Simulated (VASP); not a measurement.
# La3In (Pm-3m) in VASP: single point with PBEsol

Aim: the single point of La3In with PBEsol.

Everything below comes from runs of VASP 6.6.1. Logs are shortened: lines on timing, memory, paths and dates and some standing lists are left out, and cuts for length are marked.

## Step 1: The cell of the first run

It takes space group Pm-3m (No. 221, cubic). Conventional cell: a = 5.110 Å, b = 5.110 Å, c = 5.110 Å, α = 90.00°, β = 90.00°, γ = 90.00°. Within 4.7 Å of La (site symmetry 4/mmm) lie 8 La at 3.61 Å and 4 In at 3.61 Å. Within 4.7 Å of In (site symmetry m-3m) lie 12 La at 3.61 Å.

## Step 2: Single point, PBEsol

INCAR reads:

```
PREC     = Accurate       # precision mode
ENCUT    = 500            # plane-wave cutoff, eV
EDIFF    = 1E-6           # SCF threshold, eV
ISMEAR   = 1              # smearing method
SIGMA    = 0.1            # smearing width, eV
LREAL    = False          # projectors in reciprocal space
LASPH    = True           # aspherical terms in the spheres
NELM     = 200            # most SCF steps
ALGO     = Normal         # electronic algorithm
ISIF     = 2              # what is computed and relaxed
LWAVE    = False          # write WAVECAR
LCHARG   = False          # write CHGCAR
GGA      = PS             # functional
NBANDS   = 31             # bands
GGA_COMPAT= False        
LMAXMIX  = 6              # l up to which the mixer works
```

KPOINTS reads:

```
Automatic mesh
0
Gamma
  5 5 5
```

POSCAR reads:

```
La3In
1.0
    5.1100000000      0.0000000000      0.0000000000
    0.0000000000      5.1100000000      0.0000000000
    0.0000000000      0.0000000000      5.1100000000
La In
3 1
Direct
    0.0000000000      0.5000000000      0.5000000000
    0.5000000000      0.0000000000      0.5000000000
    0.5000000000      0.5000000000      0.0000000000
    0.0000000000      0.0000000000      0.0000000000
```

Potentials or basis: VASP PAW PBE potentials, release 64 (La, In_d).

Started as:

```bash
cat potpaw_PBE.64/La/POTCAR potpaw_PBE.64/In_d/POTCAR > POTCAR
mpirun -np 1 vasp_std > vasp.out
```

OUTCAR:

```text
PREC = Accurate
   ENCUT = 500
   EDIFF = 1E-6
   ISMEAR = 1
   LREAL = False
   LASPH = True
   NELM = 200
   ISIF = 2
   GGA = PS

 ion  position               nearest neighbor table
   1  0.000  0.500  0.500-   2 3.61   3 3.61   4 3.61   3 3.61   4 3.61   2 3.61   4 3.61   4 3.61
                             2 3.61   3 3.61   3 3.61   2 3.61
   2  0.500  0.000  0.500-   1 3.61   3 3.61   4 3.61   3 3.61   4 3.61   1 3.61   3 3.61   3 3.61
                             1 3.61   4 3.61   4 3.61   1 3.61
   3  0.500  0.500  0.000-   1 3.61   2 3.61   4 3.61   1 3.61   2 3.61   2 3.61   4 3.61   2 3.61
                             1 3.61   4 3.61   1 3.61   4 3.61
   4  0.000  0.000  0.000-   1 3.61   2 3.61   3 3.61   1 3.61   2 3.61   1 3.61   3 3.61   1 3.61
                             2 3.61   3 3.61   2 3.61   3 3.61

  LATTYP: Found a simple cubic cell.
 ALAT       =     5.1100000000

  Lattice vectors:

 A1 = (   5.1100000000,   0.0000000000,   0.0000000000)
 A2 = (   0.0000000000,   5.1100000000,   0.0000000000)
 A3 = (   0.0000000000,   0.0000000000,   5.1100000000)

Analysis of symmetry for initial positions (statically):
=====================================================================
 Subroutine PRICEL returns:
 Original cell was already a primitive cell.

 Routine SETGRP: Setting up the symmetry group for a
 simple cubic supercell.

 Subroutine GETGRP returns: Found 48 space group operations
 (whereof 48 operations were pure point group operations)
 out of a pool of 48 trial point group operations.

The static configuration has the point symmetry O_h .

Analysis of symmetry for dynamics (positions and initial velocities):
=====================================================================
 Subroutine PRICEL returns:
 Original cell was already a primitive cell.

 Routine SETGRP: Setting up the symmetry group for a
 simple cubic supercell.

 Subroutine GETGRP returns: Found 48 space group operations
 (whereof 48 operations were pure point group operations)
 out of a pool of 48 trial point group operations.

The dynamic configuration has the point symmetry O_h .

 Subroutine INISYM returns: Found 48 space group operations
 (whereof 48 operations are pure point group operations),
 and found     1 'primitive' translations

----------------------------------------------------------------------------------------

                                     Primitive cell

  volume of cell :     133.4328

  direct lattice vectors                    reciprocal lattice vectors
     5.110000000  0.000000000  0.000000000     0.195694716  0.000000000  0.000000000
     0.000000000  5.110000000  0.000000000     0.000000000  0.195694716  0.000000000
     0.000000000  0.000000000  5.110000000     0.000000000  0.000000000  0.195694716

  length of vectors
     5.110000000  5.110000000  5.110000000     0.195694716  0.195694716  0.195694716

  position of ions in fractional coordinates (direct lattice)
     0.000000000  0.500000000  0.500000000
     0.500000000  0.000000000  0.500000000
     0.500000000  0.500000000  0.000000000
     0.000000000  0.000000000  0.000000000

  ion indices of the primitive-cell ions
   primitive index   ion index
                 1           1
                 2           2
                 3           3
                 4           4

----------------------------------------------------------------------------------------

 KPOINTS: Automatic mesh

Automatic generation of k-mesh.
 Grid dimensions read from file:
 generate k-points for:    5    5    5

 Generating k-lattice:

  Cartesian coordinates                     Fractional coordinates (reciprocal lattice)
     0.039138943  0.000000000  0.000000000     0.200000000  0.000000000  0.000000000
     0.000000000  0.039138943  0.000000000     0.000000000  0.200000000  0.000000000
     0.000000000  0.000000000  0.039138943     0.000000000  0.000000000  0.200000000

  Length of vectors
     0.039138943  0.039138943  0.039138943

  Shift w.r.t. Gamma in fractional coordinates (k-lattice)
     0.000000000  0.000000000  0.000000000

 Subroutine IBZKPT returns following result:
 ===========================================

 Found     10 irreducible k-points:

 Following reciprocal coordinates:
            Coordinates               Weight
  0.000000  0.000000  0.000000      1.000000
  0.200000  0.000000  0.000000      6.000000
  0.400000  0.000000  0.000000      6.000000
  0.200000  0.200000  0.000000     12.000000
  0.400000  0.200000  0.000000     24.000000
  0.400000  0.400000  0.000000     12.000000
  0.200000  0.200000  0.200000      8.000000
  0.400000  0.200000  0.200000     24.000000
  0.400000  0.400000  0.200000     24.000000
  0.400000  0.400000  0.400000      8.000000
   k-points           NKPTS =     10   k-points in BZ     NKDIM =     10   number of bands    NBANDS=     31
   number of dos      NEDOS =    301   number of ions     NIONS =      4
   total plane-waves  NPLWV =  64000
   dimension x,y,z NGX =    40 NGY =   40 NGZ =   40
   dimension x,y,z NGXF=    80 NGYF=   80 NGZF=   80
   ions per type =               3   1
   NGX,Y,Z   is equivalent  to a cutoff of  13.01, 13.01, 13.01 a.u.
   NGXF,Y,Z  is equivalent  to a cutoff of  26.03, 26.03, 26.03 a.u.
 SYSTEM =  unknown system
   PREC   = accura    normal or accurate (medium, high low for compatibility)
   ISTART =      0    job   : 0-new  1-cont  2-samecut
   ICHARG =      2    charge: 1-file 2-atom 10-const
   ISPIN  =      1    spin polarized calculation?
   LNONCOLLINEAR =      F non collinear calculations
   LSORBIT =      F    spin-orbit coupling
   LASPH  =      T    aspherical Exc in radial PAW
   ENCUT  =  500.0 eV  36.75 Ry    6.06 a.u.   9.32  9.32  9.32*2*pi/ulx,y,z
   NELM   =    200;   NELMIN=  2; NELMDL= -5     # of ELM steps
   EDIFF  = 0.1E-05   stopping-criterion for ELM
   LREAL  =      F    real-space projection
   EDIFFG = 0.1E-04   stopping-criterion for IOM
   NSW    =      0    number of steps for IOM
   IBRION =     -1    ionic relax: 0-MD 1-quasi-New 2-CG
   NFREE  =      0    steps in history (QN), initial steepest desc. (CG)
   ISIF   =      2    stress and relaxation
   ISYM   =      2    0-nonsym 1-usesym 2-fastsym
   POTIM  = 0.5000    time-step for ionic-motion
   TEBEG  =    0.0;   TEEND  =   0.0 temperature during run
   PSTRESS=    0.0 pullay stress
   NELECT =      46.0000    total number of electrons
   NUPDOWN=      -1.0000    fix difference up-down
   EMIN   =  10.00;   EMAX   =-10.00  energy-range for DOS
   EFERMI =   0.00;   METHOD = LEGACY
   ISMEAR =     1;   SIGMA  =   0.10  broadening in eV -4-tet -1-fermi 0-gaus
   EFERMI_NEDOS =   21; number of points for ismear=-14 and -15
   IALGO  =     38    algorithm
   IMIX   =      4    mixing-type and parameters
     AMIX     =   0.40;   BMIX     =  1.00
     AMIX_MAG =   1.60;   BMIX_MAG =  1.00
  volume/ion in A,a.u.               =      33.36       225.11
  Fermi-wavevector in a.u.,A,eV,Ry     =   1.147907  2.169229 17.928254  1.317689
  Thomas-Fermi vector in A             =   2.284584
   LORBIT       =      0    0 simple, 1 ext, 2 COOP (PROOUT), +10 PAW based schemes
   GGA     = PS    functional components
   LHFCALC =     F    Hartree Fock is set to
   AEXX    =    0.0000 exact exchange contribution
   IVDW    =     0    specifies the selected vdW correction
   LEPSILON=     F    determine dielectric tensor
   LRPA    =     F    only Hartree local field effects (RPA)
 non-spin polarized calculation
 Methfessel and Paxton  Order N= 1 SIGMA  =   0.10
  energy-cutoff  :      500.00
  volume of cell :      133.43
 maximum number of plane-waves:      3407
 NGX is ok and might be reduce to    40
   NGX = 19   NGY = 19   NGZ = 19

 number of electron      45.9999987 magnetization

 Free energy of the ion-electron system (eV)
  ---------------------------------------------------
  ext. energy  EPLUGINS =         0.00000000
  ---------------------------------------------------
  free energy    TOTEN  =       -20.21626686 eV

  energy without entropy =      -20.20976283  energy(sigma->0) =      -20.21409885

 E-fermi :   7.8703     XC(G=0):  -9.9430

 val. band max:        7.6958664684   @ k =   0.4000   0.4000   0.2000
 cond. band min:       7.8949594018   @ k =   0.4000   0.2000   0.2000
 fundamental gap:      0.1990929334
 Fermi energy:         7.8702765235

 k-point     1 :       0.0000    0.0000    0.0000
  band No.  band energies     occupation
      1     -25.0396      2.00000
      2     -24.7467      2.00000
      3     -24.7467      2.00000
      4      -9.2302      2.00000
      5      -9.2302      2.00000
      6      -9.2302      2.00000
[... 23 lines left out ...]
     30       9.6718     -0.00000
     31       9.6792     -0.00000

 k-point     2 :       0.2000    0.0000    0.0000
  band No.  band energies     occupation
      1     -25.0155      2.00000
      2     -24.7717      2.00000
      3     -24.7463      2.00000
      4      -9.1707      2.00000
      5      -9.1707      2.00000
      6      -9.1377      2.00000
[... 23 lines left out ...]
     30       9.6647     -0.00000
     31       9.6765     -0.00000

 k-point     3 :       0.4000    0.0000    0.0000
  band No.  band energies     occupation
      1     -24.9591      2.00000
      2     -24.8296      2.00000
      3     -24.7456      2.00000
      4      -9.0447      2.00000
      5      -9.0447      2.00000
      6      -8.8791      2.00000
[... 23 lines left out ...]
     30       9.5117     -0.00000
     31       9.5169     -0.00000

 k-point     4 :       0.2000    0.2000    0.0000
  band No.  band energies     occupation
      1     -24.9931      2.00000
      2     -24.7807      2.00000
      3     -24.7598      2.00000
      4      -9.2195      2.00000
      5      -9.1084      2.00000
      6      -8.9675      2.00000
[... 159 lines left out ...]
     30       9.4965     -0.00000
     31       9.6430     -0.00000

 k-point     9 :       0.4000    0.4000    0.2000
  band No.  band energies     occupation
      1     -24.8837      2.00000
      2     -24.8343      2.00000
      3     -24.8133      2.00000
      4      -9.3823      2.00000
      5      -9.0942      2.00000
      6      -8.9008      2.00000
[... 23 lines left out ...]
     30       9.5373     -0.00000
     31       9.5922     -0.00000

 k-point    10 :       0.4000    0.4000    0.4000
  band No.  band energies     occupation
      1     -24.8618      2.00000
      2     -24.8335      2.00000
      3     -24.8335      2.00000
      4      -9.5783      2.00000
      5      -9.0936      2.00000
      6      -9.0797      2.00000
[... 23 lines left out ...]
     30       9.5804     -0.00000
     31       9.6153     -0.00000

------------------------ aborting loop because EDIFF is reached ----------------------------------------

  FORCE on cell =-STRESS in cart. coord.  units (eV):
  Direction    XX          YY          ZZ          XY          YZ          ZX
  --------------------------------------------------------------------------------------
  -------------------------------------------------------------------------------------
  Total       -2.5858905     -2.5858905     -2.5858905     -0.0000000     -0.0000000      0.0000000
  in kB      -31.0497428    -31.0497428    -31.0497428     -0.0000000     -0.0000000      0.0000000
  external PRESSURE =     -31.0497428 kB  Pullay stress =       0.0000000 kB

 VOLUME and BASIS-vectors are now :
 -----------------------------------------------------------------------------
  energy-cutoff  :      500.00
  volume of cell :      133.43
      direct lattice vectors                 reciprocal lattice vectors
     5.110000000  0.000000000  0.000000000     0.195694716  0.000000000  0.000000000
     0.000000000  5.110000000  0.000000000     0.000000000  0.195694716  0.000000000
     0.000000000  0.000000000  5.110000000     0.000000000  0.000000000  0.195694716

 POSITION                                       TOTAL-FORCE (eV/Angst)
 -----------------------------------------------------------------------------------
      0.00000      2.55500      2.55500         0.000000      0.000000      0.000000
      2.55500      0.00000      2.55500         0.000000      0.000000      0.000000
      2.55500      2.55500      0.00000         0.000000      0.000000      0.000000
      0.00000      0.00000      0.00000         0.000000      0.000000      0.000000
 -----------------------------------------------------------------------------------
    total drift:                                0.000000     -0.000000     -0.000000

  FREE ENERGIE OF THE ION-ELECTRON SYSTEM (eV)
  ---------------------------------------------------
  free  energy   TOTEN  =       -20.2162668563 eV

  energy  without entropy=      -20.2097628295  energy(sigma->0) =      -20.21409885
```

Run time: 1.9 min. Hardware: 1 thread of Intel Xeon 8481C, shared host; peak memory 0.26 GiB.

What came out:

```yaml
Free_energy: -20.2163 eV
Pressure: -3.1 GPa
Band_gap_on_the_k_mesh: zero (bands 23 and 24 overlap by 1.02 eV)
```

Caveat: the cell stands under tension; the PAW data sets were made with another functional, which shifts forces and pressure a little; spin-orbit coupling is left out, which moves the levels of the heavy elements.

The gap in the log of VASP goes by the Fermi energy; the results here count the filled bands.